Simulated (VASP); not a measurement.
# Cs2NaBiF5 (a cell with a defect) in VASP: further runs

The runs below take Cs2NaBiF5 (a cell with a defect) through single point, with PBE.

Everything below comes from runs of VASP 6.6.1. Logs are shortened: lines on timing, memory, paths and dates and some standing lists are left out, and cuts for length are marked.

### 1 The structure

The cell holds a defect, 9 atoms: a = 6.535 Å, b = 6.535 Å, c = 6.535 Å, α = 60.00°, β = 60.00°, γ = 60.00°.

### 2 Single point, PBE

File INCAR:

```
ALGO = Fast
EDIFF = 1E-6
ENCUT = 520
GGA = PE
ISIF = 2
ISMEAR = -1
LASPH = True
LCHARG = True
LELF = True
LREAL = False
LVHAR = True
LWAVE = False
NBANDS = 48
NELM = 60
PREC = Accurate
SIGMA = 0.05
```

File KPOINTS:

```
k-points
0
Gamma
  3 3 3
```

File POSCAR:

```
Cs2NaBiF5
1.0
    0.0000000000      4.6211610000      4.6211610000
    4.6211610000      0.0000000000      4.6211610000
    4.6211610000      4.6211610000      0.0000000000
F Na Bi Cs
5 1 1 2
Direct
    1.0009989914      0.3366274190     -0.0018931390
    0.2554561505      0.7202538496      0.2506802944
    0.2314376192      0.7198389106      0.7658557016
    0.7468468422      0.2266704190      0.7454238231
    0.7715042821      0.7172428098      0.2308659014
    0.5011611801      0.5265132507      0.4980879264
    0.0011451668     -0.0050675577     -0.0019529724
    0.2663556842      0.2457383545      0.2634419143
    0.7358479828      0.7763202797      0.7325773761
```

Potentials or basis: VASP PAW PBE potentials, release 64 (F, Na_pv, Bi_d, Cs_sv).

Started as:

```sh
cat potpaw_PBE.64/F/POTCAR potpaw_PBE.64/Na_pv/POTCAR potpaw_PBE.64/Bi_d/POTCAR potpaw_PBE.64/Cs_sv/POTCAR > POTCAR
mpirun -np 1 vasp_std > vasp.out
```

OUTCAR:

```text
EDIFF = 1E-6
   ENCUT = 520
   GGA = PE
   ISIF = 2
   ISMEAR = -1
   LASPH = True
   LREAL = False
   NELM = 60
   PREC = Accurate

 ion  position               nearest neighbor table
   1  0.001  0.337  0.998-   7 2.23
   2  0.255  0.720  0.251-   6 2.30   7 2.35
   3  0.231  0.720  0.766-   6 2.16   7 2.35
   4  0.747  0.227  0.745-   6 2.30   7 2.35
   5  0.772  0.717  0.231-   6 2.16   7 2.35
   6  0.501  0.527  0.498-   3 2.16   5 2.16   2 2.30   4 2.30
   7  0.001  0.995  0.998-   1 2.23   2 2.35   4 2.35   3 2.35   5 2.35
   8  0.266  0.246  0.263-
   9  0.736  0.776  0.733-

  LATTYP: Found a face centered cubic cell.
 ALAT       =     9.2423220000

  Lattice vectors:

 A1 = (   0.0000000000,   4.6211610000,   4.6211610000)
 A2 = (   4.6211610000,   0.0000000000,   4.6211610000)
 A3 = (   4.6211610000,   4.6211610000,   0.0000000000)

Analysis of symmetry for initial positions (statically):
=====================================================================
 Subroutine PRICEL returns:
 Original cell was already a primitive cell.

 Routine SETGRP: Setting up the symmetry group for a
 face centered cubic supercell.

 Subroutine GETGRP returns: Found  1 space group operations
 (whereof  1 operations were pure point group operations)
 out of a pool of 48 trial point group operations.

The static configuration has the point symmetry C_1 .

Analysis of symmetry for dynamics (positions and initial velocities):
=====================================================================
 Subroutine PRICEL returns:
 Original cell was already a primitive cell.

 Routine SETGRP: Setting up the symmetry group for a
 face centered cubic supercell.

 Subroutine GETGRP returns: Found  1 space group operations
 (whereof  1 operations were pure point group operations)
 out of a pool of 48 trial point group operations.

The dynamic configuration has the point symmetry C_1 .

 Subroutine INISYM returns: Found  1 space group operations
 (whereof  1 operations are pure point group operations),
 and found     1 'primitive' translations

----------------------------------------------------------------------------------------

                                     Primitive cell

  volume of cell :     197.3710
[... 96 lines left out ...]
   IBRION =     -1    ionic relax: 0-MD 1-quasi-New 2-CG
   NFREE  =      0    steps in history (QN), initial steepest desc. (CG)
   ISIF   =      2    stress and relaxation
   ISYM   =      2    0-nonsym 1-usesym 2-fastsym
   POTIM  = 0.5000    time-step for ionic-motion
   TEBEG  =    0.0;   TEEND  =   0.0 temperature during run
   PSTRESS=    0.0 pullay stress
   NELECT =      75.0000    total number of electrons
   NUPDOWN=      -1.0000    fix difference up-down
   EMIN   =  10.00;   EMAX   =-10.00  energy-range for DOS
   EFERMI =   0.00;   METHOD = LEGACY
   ISMEAR =    -1;   SIGMA  =   0.05  broadening in eV -4-tet -1-fermi 0-gaus
   EFERMI_NEDOS =   21; number of points for ismear=-14 and -15
   IALGO  =     68    algorithm
   IMIX   =      4    mixing-type and parameters
     AMIX     =   0.40;   BMIX     =  1.00
     AMIX_MAG =   1.60;   BMIX_MAG =  1.00
  volume/ion in A,a.u.               =      21.93       147.99
  Fermi-wavevector in a.u.,A,eV,Ry     =   1.185771  2.240782 19.130510  1.406053
  Thomas-Fermi vector in A             =   2.321958
   LORBIT       =      0    0 simple, 1 ext, 2 COOP (PROOUT), +10 PAW based schemes
   GGA     = PE    functional components
   LHFCALC =     F    Hartree Fock is set to
   AEXX    =    0.0000 exact exchange contribution
   IVDW    =     0    specifies the selected vdW correction
   LEPSILON=     F    determine dielectric tensor
   LRPA    =     F    only Hartree local field effects (RPA)
 non-spin polarized calculation
 RMM-DIIS sequential band-by-band and
  energy-cutoff  :      520.00
  volume of cell :      197.37
 maximum number of plane-waves:      5330
 NGX is ok and might be reduce to    50
   NGX = 25   NGY = 25   NGZ = 25

 number of electron      75.0000003 magnetization

 Free energy of the ion-electron system (eV)
  ---------------------------------------------------
  ext. energy  EPLUGINS =         0.00000000
  ---------------------------------------------------
  free energy    TOTEN  =       -36.81870521 eV

  energy without entropy =      -36.76415026  energy(sigma->0) =      -36.79142773

 E-fermi :   3.1873     XC(G=0):  -8.5259

 val. band max:        3.1415393058   @ k =   0.0000   0.3333   0.0000
 cond. band min:       3.2169374595   @ k =   0.3333   0.3333  -0.3333
 fundamental gap:      0.0753981537
 Fermi energy:         3.1873033583

 k-point     1 :       0.0000    0.0000    0.0000
  band No.  band energies     occupation
      1     -21.6080      2.00000
      2     -21.2784      2.00000
      3     -21.2311      2.00000
      4     -21.1484      2.00000
      5     -21.0638      2.00000
      6     -20.9473      2.00000
[... 703 lines left out ...]
     47       8.7087      0.00000
     48       9.2016      0.00000

------------------------ aborting loop because EDIFF is reached ----------------------------------------

  FORCE on cell =-STRESS in cart. coord.  units (eV):
  Direction    XX          YY          ZZ          XY          YZ          ZX
  --------------------------------------------------------------------------------------
  -------------------------------------------------------------------------------------
  Total        3.7429696      1.6363780      3.7387024      0.0034703     -0.0076398      2.1787747
  in kB       30.3839046     13.2834511     30.3492654      0.0281707     -0.0620167     17.6864069
  external PRESSURE =      24.6722070 kB  Pullay stress =       0.0000000 kB

 VOLUME and BASIS-vectors are now :
 -----------------------------------------------------------------------------
  energy-cutoff  :      520.00
  volume of cell :      197.37
      direct lattice vectors                 reciprocal lattice vectors
     0.000000000  4.621161000  4.621161000    -0.108197918  0.108197918  0.108197918
     4.621161000  0.000000000  4.621161000     0.108197918 -0.108197918  0.108197918
     4.621161000  4.621161000  0.000000000     0.108197918  0.108197918 -0.108197918

 POSITION                                       TOTAL-FORCE (eV/Angst)
 -----------------------------------------------------------------------------------
      6.16802      4.61703      1.56023         0.003364      0.000280      0.002462
      4.48684      2.33894      4.50891         0.002916      0.022230      0.003017
      6.86563      4.60865      4.39600        -0.009234      0.000086      0.002423
      4.49220      6.89602      4.49878         0.003008     -0.021878      0.003558
      4.38136      4.63211      6.87974         0.003355     -0.000664     -0.008399
      4.73485      4.61769      4.74905        -0.010972     -0.000065     -0.010717
      9.20988      4.61743      4.60304        -0.010533     -0.000243     -0.010860
      2.35300      2.44828      2.36647         0.009072      0.023074      0.009175
      6.97286      6.78583      6.98797         0.009024     -0.022821      0.009339
 -----------------------------------------------------------------------------------
    total drift:                                0.000710      0.000254     -0.000873

  FREE ENERGIE OF THE ION-ELECTRON SYSTEM (eV)
  ---------------------------------------------------
  free  energy   TOTEN  =       -36.8187052057 eV

  energy  without entropy=      -36.7641502643  energy(sigma->0) =      -36.79142773
```

stdout:

```text
POSCAR found type information on POSCAR F NaBiCs
 POSCAR found :  4 types and       9 ions
 scaLAPACK will be used
 LDA part: xc-table for (Slater+PW92), standard interpolation
 POSCAR, INCAR and KPOINTS ok, starting setup
 FFT: planning ... GRIDC
 FFT: planning ... GRID_SOFT
 FFT: planning ... GRID
 WAVECAR not read
 entering main loop
```

Run time: 4.9 min. Hardware: 1 thread of AMD EPYC 7R43 (Zen 3), shared host; peak memory 0.36 GiB.

Results:

* Free energy: -36.8187 eV
* Pressure: 2.5 GPa
* Largest force: 0.026 eV/Å
* Band gap on the k mesh: none (metal or under the smearing width)

Forces in eV/Å, atoms in the order of the input:
```
F    0.003  0.000  0.002
F    0.003  0.022  0.003
F   -0.009  0.000  0.002
F    0.003 -0.022  0.004
F    0.003 -0.001 -0.008
Na  -0.011  0.000 -0.011
Bi  -0.011  0.000 -0.011
Cs   0.009  0.023  0.009
Cs   0.009 -0.023  0.009
```

Levels at points of the mesh, in eV from the Fermi level:
| k point | band 33 | band 34 | band 35 | band 36 | band 37 | band 38 | band 39 | band 40 | band 41 | band 42 |
| --- | --- | --- | --- | --- | --- | --- | --- | --- | --- | --- |
| (0.00, 0.00, 0.00) | -4.79 | -4.73 | -4.66 | -4.57 | -4.20 | -0.13 | 1.41 | 1.48 | 2.58 | 3.19 |

Caveat: the k mesh is coarse (spacing up to 0.39 Å⁻¹), so the values aren't converged; spin-orbit coupling is left out, which moves the levels of the heavy elements; an odd number of electrons without spin polarisation forces a metal; a magnetic or distorted state may lie lower.

### 3 Single point, PBE

File INCAR:

```
SYSTEM = Cs2NaBiF5
ALGO = Fast ; EDIFF = 1E-7
ENCUT = 520 ; GGA = PE
ISIF = 2 ; ISMEAR = -1
LASPH = .True. ; LCHARG = .True.
LELF = .True. ; LREAL = .False.
LVHAR = .True. ; LWAVE = .False.
NBANDS = 48 ; NELM = 100
PREC = Accurate ; SIGMA = 0.05
```

File KPOINTS:

```
k-points
0
Gamma
  3 3 3
  0 0 0
```

File POSCAR:

```
Cs2NaBiF5
1.0
    0.0000000000      4.6211610000      4.6211610000
    4.6211610000      0.0000000000      4.6211610000
    4.6211610000      4.6211610000      0.0000000000
F Na Bi Cs
5 1 1 2
Direct
    1.1355981754      0.3124329579     -0.1364323814
    0.2530972195      0.7281873538      0.2481443516
    0.2546466137      0.7498970497      0.7430459575
    0.7497982650      0.2296597111      0.7478182431
    0.7757996313      0.7134304561      0.2252886234
    0.4893166458      0.5172795321      0.5100895641
   -0.0169982175      0.0007460246      0.0164680477
    0.2520871919      0.2492253570      0.2618327948
    0.7375200734      0.7638394334      0.7472658927
```

Potentials or basis: VASP PAW PBE potentials, release 64 (F, Na_pv, Bi_d, Cs_sv).

Started as:

```sh
cat potpaw_PBE.64/F/POTCAR potpaw_PBE.64/Na_pv/POTCAR potpaw_PBE.64/Bi_d/POTCAR potpaw_PBE.64/Cs_sv/POTCAR > POTCAR
mpirun -np 1 vasp_std > vasp.out
```

Run time: 6.3 min. Hardware: 1 thread of AMD EPYC 7R43 (Zen 3), shared host; peak memory 0.37 GiB.

Results (log left out):

| Item | Value |
| --- | --- |
| Free energy | -37.2078 eV |
| Pressure | 1.5 GPa |
| Largest force | 0.556 eV/Å |
| Band gap on the k mesh | none (metal or under the smearing width) |

Forces on the atoms (eV/Å):
```
F   -0.443  0.000  0.336
F    0.060 -0.001 -0.022
F    0.083  0.000  0.134
F    0.060  0.002 -0.020
F    0.021 -0.004 -0.030
Na   0.037  0.001 -0.109
Bi   0.117  0.001 -0.108
Cs   0.032 -0.036 -0.091
Cs   0.033  0.037 -0.091
```

Stress tensor (GPa, compression positive):
```
2.09 0.00 0.64
0.00 0.81 0.00
0.64 0.00 1.47
```

Levels at points of the mesh, in eV from the Fermi level:
```
           k point  band 35  band 36  band 37  band 38  band 39  band 40
(0.00, 0.00, 0.00)    -4.53    -4.47    -4.33    -0.30     1.50     1.54
```

Caveat: the k mesh is coarse (spacing up to 0.39 Å⁻¹), so the values aren't converged; spin-orbit coupling is left out, which moves the levels of the heavy elements; an odd number of electrons without spin polarisation forces a metal; a magnetic or distorted state may lie lower.

### 4 Single point, PBE

File INCAR:

```
PREC = Accurate
ENCUT = 520
EDIFF = 1E-6
ISMEAR = -1
SIGMA = 0.05
LREAL = F
LASPH = T
NELM = 60
ALGO = Fast
ISIF = 2
LWAVE = F
LCHARG = F
GGA = PE
NBANDS = 48
```

File KPOINTS:

```
Automatic mesh
0
Gamma
  3 3 3
```

File POSCAR:

```
Cs2NaBiF5
1.0
    0.0000000000      4.6211610000      4.6211610000
    4.6211610000      0.0000000000      4.6211610000
    4.6211610000      4.6211610000      0.0000000000
F Na Bi Cs
5 1 1 2
Direct
    1.2535026371      0.2462207008     -0.2545142876
    0.2540157116      0.7486230192      0.2433017374
    0.2515275923      0.7488195066      0.7469351317
    0.7551977739      0.2462717702      0.7465787277
    0.7556516642      0.7485372182      0.2445355182
    0.4885007253      0.5134048565      0.5110121677
   -0.0089028493      0.0108910943      0.0084709232
    0.2507109144      0.2512421662      0.2488126901
    0.7507732364      0.7512471433      0.7488222116
```

Potentials or basis: VASP PAW PBE potentials, release 64 (F, Na_pv, Bi_d, Cs_sv).

Started as:

```sh
cat potpaw_PBE.64/F/POTCAR potpaw_PBE.64/Na_pv/POTCAR potpaw_PBE.64/Bi_d/POTCAR potpaw_PBE.64/Cs_sv/POTCAR > POTCAR
mpirun -np 1 vasp_std > vasp.out
```

OUTCAR:

```text
PREC = Accurate
   ENCUT = 520
   EDIFF = 1E-6
   ISMEAR = -1
   LREAL = F
   LASPH = T
   NELM = 60
   ISIF = 2
   GGA = PE

 ion  position               nearest neighbor table
   1  0.254  0.246  0.745-   7 2.30   6 2.33
   2  0.254  0.749  0.243-   7 2.30   6 2.33
   3  0.252  0.749  0.747-   6 2.18   7 2.42
   4  0.755  0.246  0.747-   7 2.30   6 2.33
   5  0.756  0.749  0.245-   7 2.30   6 2.33
   6  0.489  0.513  0.511-   3 2.18   2 2.33   1 2.33   4 2.33   5 2.33
   7  0.991  0.011  0.008-   5 2.30   4 2.30   1 2.30   2 2.30   3 2.42
   8  0.251  0.251  0.249-
   9  0.751  0.751  0.749-

  LATTYP: Found a face centered cubic cell.
 ALAT       =     9.2423220000

  Lattice vectors:

 A1 = (   0.0000000000,   4.6211610000,   4.6211610000)
 A2 = (   4.6211610000,   0.0000000000,   4.6211610000)
 A3 = (   4.6211610000,   4.6211610000,   0.0000000000)

Analysis of symmetry for initial positions (statically):
=====================================================================
 Subroutine PRICEL returns:
 Original cell was already a primitive cell.

 Routine SETGRP: Setting up the symmetry group for a
 face centered cubic supercell.

 Subroutine GETGRP returns: Found  1 space group operations
 (whereof  1 operations were pure point group operations)
 out of a pool of 48 trial point group operations.

The static configuration has the point symmetry C_1 .

Analysis of symmetry for dynamics (positions and initial velocities):
=====================================================================
 Subroutine PRICEL returns:
 Original cell was already a primitive cell.

 Routine SETGRP: Setting up the symmetry group for a
 face centered cubic supercell.

 Subroutine GETGRP returns: Found  1 space group operations
 (whereof  1 operations were pure point group operations)
 out of a pool of 48 trial point group operations.

[... 128 lines left out ...]
   GGA     = PE    functional components
   LHFCALC =     F    Hartree Fock is set to
   AEXX    =    0.0000 exact exchange contribution
   IVDW    =     0    specifies the selected vdW correction
   LEPSILON=     F    determine dielectric tensor
   LRPA    =     F    only Hartree local field effects (RPA)
 non-spin polarized calculation
 RMM-DIIS sequential band-by-band and
  energy-cutoff  :      520.00
  volume of cell :      197.37
 maximum number of plane-waves:      5330
 NGX is ok and might be reduce to    50
   NGX = 25   NGY = 25   NGZ = 25

 number of electron      74.9999996 magnetization

 Free energy of the ion-electron system (eV)
  ---------------------------------------------------
  ext. energy  EPLUGINS =         0.00000000
  ---------------------------------------------------
  free energy    TOTEN  =       -37.47762605 eV

  energy without entropy =      -37.44865735  energy(sigma->0) =      -37.46314170

 E-fermi :   3.1777     XC(G=0):  -8.5906

 val. band max:        3.0141526977   @ k =   0.3333   0.3333   0.3333
 cond. band min:       3.1983407215   @ k =   0.0000  -0.3333   0.3333
 fundamental gap:      0.1841880238
 Fermi energy:         3.1777025376

 k-point     1 :       0.0000    0.0000    0.0000
  band No.  band energies     occupation
      1     -21.7718      2.00000
      2     -21.4821      2.00000
      3     -21.1597      2.00000
      4     -21.0826      2.00000
      5     -21.0826      2.00000
      6     -20.9793      2.00000
[... 703 lines left out ...]
     47       8.5100      0.00000
     48       9.2153      0.00000

------------------------ aborting loop because EDIFF is reached ----------------------------------------

  FORCE on cell =-STRESS in cart. coord.  units (eV):
  Direction    XX          YY          ZZ          XY          YZ          ZX
  --------------------------------------------------------------------------------------
  -------------------------------------------------------------------------------------
  Total        1.4737269      0.5829843      0.5833743      0.0026168      0.0003459      0.0041918
  in kB       11.9631155      4.7324292      4.7355955      0.0212419      0.0028079      0.0340272
  external PRESSURE =       7.1437134 kB  Pullay stress =       0.0000000 kB

 VOLUME and BASIS-vectors are now :
 -----------------------------------------------------------------------------
  energy-cutoff  :      520.00
  volume of cell :      197.37
      direct lattice vectors                 reciprocal lattice vectors
     0.000000000  4.621161000  4.621161000    -0.108197918  0.108197918  0.108197918
     4.621161000  0.000000000  4.621161000     0.108197918 -0.108197918  0.108197918
     4.621161000  4.621161000  0.000000000     0.108197918  0.108197918 -0.108197918

 POSITION                                       TOTAL-FORCE (eV/Angst)
 -----------------------------------------------------------------------------------
      4.58284      4.61649      2.30930        -0.001271      0.000420      0.020747
      4.58384      2.29818      4.63335        -0.001345      0.020423     -0.000353
      6.91212      4.61406      4.62276         0.012068      0.000281      0.000220
      4.58812      6.93995      4.62795        -0.001224     -0.020506      0.000384
      4.58915      4.62203      6.95110        -0.001475     -0.000493     -0.020301
      4.73400      4.61891      4.62997        -0.012039     -0.000024     -0.000128
      0.08948      4.61916      4.63035         0.007646      0.000098     -0.000393
      2.31083      2.30838      2.31961        -0.001094     -0.000275     -0.000145
      6.93206      6.92987      6.94108        -0.001266      0.000076     -0.000031
 -----------------------------------------------------------------------------------
    total drift:                                0.000562     -0.000032      0.000060

  FREE ENERGIE OF THE ION-ELECTRON SYSTEM (eV)
  ---------------------------------------------------
  free  energy   TOTEN  =       -37.4776260488 eV

  energy  without entropy=      -37.4486573487  energy(sigma->0) =      -37.46314170
```

Wall time 4.8 min (1 thread of AMD EPYC 7R43 (Zen 3), shared host); peak memory 0.36 GiB.

Results:

| Quantity | Value |
| --- | --- |
| Free energy | -37.4776 eV |
| Pressure | 0.7 GPa |
| Largest force | 0.021 eV/Å |
| Band gap on the k mesh | none (metal or under the smearing width) |

Forces on the atoms (eV/Å):
```
F   -0.001  0.000  0.021
F   -0.001  0.020  0.000
F    0.012  0.000  0.000
F   -0.001 -0.021  0.000
F   -0.001  0.000 -0.020
Na  -0.012  0.000  0.000
Bi   0.008  0.000  0.000
Cs  -0.001  0.000  0.000
Cs  -0.001  0.000  0.000
```

Stress tensor (GPa, compression positive):
```
1.20 0.00 0.00
0.00 0.47 0.00
0.00 0.00 0.47
```

Levels at points of the mesh, in eV from the Fermi level:
```tsv
k point	band 34	band 35	band 36	band 37	band 38	band 39	band 40	band 41
(0.00, 0.00, 0.00)	-4.90	-4.58	-4.55	-4.55	-0.43	1.53	1.53	2.32
```

Caveat: the k mesh is coarse (spacing up to 0.39 Å⁻¹), so the values aren't converged; spin-orbit coupling is left out, which moves the levels of the heavy elements; an odd number of electrons without spin polarisation forces a metal; a magnetic or distorted state may lie lower.
